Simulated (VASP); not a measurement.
## GaP: electronic free energy of the static lattice less the lowest against volume, fitted and tested on a withheld row

System: GaP, 1 Ga and 1 P in the cell, space group F-43m. From the study “A VASP study of GaP (r2SCAN + rVV10): structure first, properties next”.

Method: r2SCAN with rVV10; plane waves and PAW (Ga_d, P) (VASP 6.6.1). Settings shared by all rows: PAW datasets (Ga_d, P), PAW release PBE 64, 7×7×7 k-mesh, ENCUT 400 eV, ISMEAR 0, SIGMA 0.05 eV. The other levels ran on the cell relaxed with r2SCAN + rVV10, and without spin-orbit coupling unless named. Semilocal functionals usually underestimate gaps. No search among competing phases was made, and a listed structure need not be the one stable at ambient conditions. All values are for a static lattice at zero temperature.

Each row is one run; the cell is scaled evenly and the fractional positions agree within 0.0002.

The table, with one value held back:

```tsv
volume (Å³/atom)	electronic free energy of the static lattice less the lowest (meV/atom)
18.806	?
19.206	11.25
19.606	3.01
20.006	0.00
20.406	1.44
20.806	7.11
21.206	16.39
```

What electronic free energy of the static lattice less the lowest should the row at volume = 18.806 Å³/atom hold? Fit a suitable law to the other rows.

**Law.** Energy against volume follows the Birch–Murnaghan form, which is a polynomial in the Eulerian strain: third order, a cubic in t = (V/20.006)^(−2/3) − 1. In symbols, E = c0 + c1 t + c2 t² + c3 t³, with electronic free energy of the static lattice less the lowest in meV/atom.

**Fit.** Least squares on 6 rows gives c0 = -0.041502, c1 = 52.0778, c2 = 12842 and c3 = 3892.42.

```tsv
volume (Å³/atom)	t	computed	fit	computed − fit
19.206	0.02758	11.25	11.245	0.005
19.606	0.013555	3.01	3.034	-0.024
20.006	0	0.00	-0.042	0.042
20.406	-0.013111	1.44	1.474	-0.034
20.806	-0.025801	7.11	7.097	0.013
21.206	-0.03809	16.39	16.392	-0.002
```

The slope vanishes at t = -0.00203, so the minimum lies at V = 20.006 × (1 + t)^(−3/2) = 20.07 Å³/atom. There B = V d²E/dV² = (4/9)(1 + t)² (d²E/dt²) / V = 90.6 GPa.

**Prediction.** At volume = 18.806 Å³/atom, t = 0.0421, so the law predicts 25.202 meV/atom. The computed value is 25.17 meV/atom, 0.032 below the prediction. The row lies beyond the fitted rows, so this is an extrapolation. The miss is 1.3 times the rms residual of the fit, 0.025.

Wall times in the study that this comes from, which may hold more runs than are used here (VASP, SCF, r2SCAN+rVV10, GaP, 2 atoms, k-mesh 7×7×7, cutoff 400 eV): 7 runs, 45 to 65 s each, on 2 MPI ranks of Intel Xeon Platinum 8488C (Sapphire Rapids), shared host.

[Lines on the potential files, build, host, timing and source positions are cut from VASP's logs without a mark.]

[Logs are printed without paths, hosts, clocks, repeated set-up lines and the standing remarks that a program may print on its own settings, such as how far it seeks lower states.]

[Hosts, paths, dates, database ids (printed as entryN), source tags and the programs' standing remarks are cut or masked in the printed files.]

[A measured line is paired with the nearest computed mode of its activity, which favours agreement.]

[In band tables of VASP the shares of atoms and orbitals are scaled to a sum of 1 inside the atoms' spheres.]
